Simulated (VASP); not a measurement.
# RbLuSe2 (R-3m) in VASP: a series of runs, part 2 of 2

VASP 6.6.1.

## Step 3: Electric field gradients, PBEsol (equal xx and yy strain of -1 %)

Input file INCAR:

```
  PREC = Accurate
  ENCUT = 520
  EDIFF = 1E-8
  ISMEAR = -1
  SIGMA = 0.03
  LREAL = F
  LASPH = T
  NELM = 80
  ALGO = Normal
  ISIF = 2
  LWAVE = F
  LCHARG = F
  GGA = PS
  LEFG = T
  NBANDS = 31
```

Input file KPOINTS:

```
regular mesh
0
Gamma
  7 7 7
```

Input file POSCAR:

```
RbLuSe2
1.0
    2.0440540069      1.1801351311      7.8713300000
   -2.0440540069      1.1801351311      7.8713300000
    0.0000000000     -2.3602702622      7.8713300000
Rb Lu Se
1 1 2
Direct
    0.0000000000      0.0000000000      0.0000000000
    0.5000000000      0.5000000000      0.5000000000
    0.2317900000      0.2317900000      0.2317900000
    0.7682100000      0.7682100000      0.7682100000
```

Potentials or basis: VASP PAW PBE potentials, release 64 (Rb_sv, Lu, Se).

On the command line:

```sh
cat potpaw_PBE.64/Rb_sv/POTCAR potpaw_PBE.64/Lu/POTCAR potpaw_PBE.64/Se/POTCAR > POTCAR
mpirun -np 1 vasp_std > vasp.out
```

OUTCAR:

```text
PREC = Accurate
   ENCUT = 520
   EDIFF = 1E-8
   ISMEAR = -1
   LREAL = F
   LASPH = T
   NELM = 80
   ISIF = 2
   GGA = PS

 ion  position               nearest neighbor table
   1  0.000  0.000  0.000-   4 3.36   3 3.36   4 3.36   4 3.36   3 3.36   3 3.36   2 4.59   2 4.59
                             2 4.59   2 4.59   2 4.59   2 4.59
   2  0.500  0.500  0.500-   3 2.82   4 2.82   3 2.82   3 2.82   4 2.82   4 2.82   1 4.59   1 4.59
                             1 4.59   1 4.59   1 4.59   1 4.59
   3  0.232  0.232  0.232-   2 2.82   2 2.82   2 2.82   1 3.36   1 3.36   1 3.36
   4  0.768  0.768  0.768-   2 2.82   2 2.82   2 2.82   1 3.36   1 3.36   1 3.36

  LATTYP: Found a trigonal (rhomboedric) cell.
 ALAT       =     8.2175855140
 COS(alpha) =     0.8762553978

  Lattice vectors:

 A1 = (   2.0440540069,   1.1801351311,   7.8713300000)
 A2 = (  -2.0440540069,   1.1801351311,   7.8713300000)
 A3 = (   0.0000000000,  -2.3602702622,   7.8713300000)

Analysis of symmetry for initial positions (statically):
[... 1024 lines left out ...]
      0.00000      0.00000     11.80700         0.000000      0.000000      0.000000
      0.00000      0.00000      5.47349        -0.000000     -0.000000     -0.058491
      0.00000      0.00000     18.14050        -0.000000     -0.000000      0.058491
 -----------------------------------------------------------------------------------
    total drift:                               -0.000000      0.000000     -0.000000

  FREE ENERGIE OF THE ION-ELECTRON SYSTEM (eV)
  ---------------------------------------------------
  free  energy   TOTEN  =       -20.4070802774 eV

  energy  without entropy=      -20.4070802774  energy(sigma->0) =      -20.40708028

 Electric field gradients (V/A^2)
---------------------------------------------------------------------
 ion       V_xx      V_yy      V_zz      V_xy      V_xz      V_yz
---------------------------------------------------------------------
   1      23.477    23.477   -46.953    -0.000    -0.000    -0.000
   2      -6.419    -6.419    12.839    -0.000    -0.000    -0.000
   3       1.745     1.745    -3.490    -0.000    -0.000    -0.000
   4       1.745     1.745    -3.490     0.000     0.000    -0.000
---------------------------------------------------------------------

 Electric field gradients after diagonalization (V/A^2)
 (convention: |V_zz| > |V_xx| > |V_yy|)
----------------------------------------------------------------------
 ion       V_xx      V_yy      V_zz     asymmetry (V_yy - V_xx)/ V_zz
----------------------------------------------------------------------
   1      23.477    23.477   -46.953       0.000
   2      -6.419    -6.419    12.839       0.000
   3       1.745     1.745    -3.490       0.000
   4       1.745     1.745    -3.490       0.000
----------------------------------------------------------------------

           NMR quadrupolar parameters

 Cq : quadrupolar parameter    Cq=e*Q*V_zz/h
 eta: asymmetry parameters     (V_yy - V_xx)/ V_zz
 Q  : nuclear electric quadrupole moment in mb (millibarn)
----------------------------------------------------------------------
 ion       Cq(MHz)       eta       Q (mb)
----------------------------------------------------------------------
   1      -0.114       0.000       1.000
   2       0.031       0.000       1.000
   3      -0.008       0.000       1.000
   4      -0.008       0.000       1.000
----------------------------------------------------------------------
```

stdout:

```text
POSCAR found type information on POSCAR RbLuSe
 POSCAR found :  3 types and       4 ions
 scaLAPACK will be used
 -----------------------------------------------------------------------------
|                                                                             |
|                                                                             |
|     You enforced a specific xc type in the INCAR file but a different       |
|     I HOPE YOU KNOW WHAT YOU ARE DOING!                                     |
|                                                                             |
 -----------------------------------------------------------------------------

 LDA part: xc-table for (Slater+PW92), standard interpolation
 POSCAR, INCAR and KPOINTS ok, starting setup
 FFT: planning ... GRIDC
 FFT: planning ... GRID_SOFT
 FFT: planning ... GRID
 WAVECAR not read
 entering main loop
ion   1

ion   2

ion   3

ion   4
```

It took 9.9 min on 1 thread of Intel Xeon Platinum 8488C (Sapphire Rapids), shared host; peak memory 0.66 GiB.

What came out:

```yaml
Free_energy: -20.4071 eV
Pressure: 0.0 GPa
Largest_force: 0.058 eV/Å
Band_gap_on_the_k_mesh: 1.78 eV (least direct gap 2.50 eV)
Largest_electric_field_gradient_by_atom: Rb -47.0; Lu +12.8; Se -3.5 V/Å²
```

Forces in eV/Å, atoms in the order of the input:
```
Rb   0.000  0.000  0.000
Lu   0.000  0.000  0.000
Se   0.000  0.000 -0.058
Se   0.000  0.000  0.058
```

Electric field gradients, principal values (V/Å²):
```tsv
atom	least	middle	greatest (by size)
1 Rb	23.477	23.477	-46.953
2 Lu	-6.419	-6.419	12.839
3 Se	1.745	1.745	-3.490
4 Se	1.745	1.745	-3.490
```

Caveat: the cell differs from its parent crystal (equal xx and yy strain of -1 %); without QUAD_EFG the Cq values of the log hold for a quadrupole moment of 1 mb, not for the nuclei; the PAW data sets were made with another functional, which shifts forces and pressure a little; spin-orbit coupling is left out, which moves the levels of the heavy elements. A k mesh can miss the band edges.
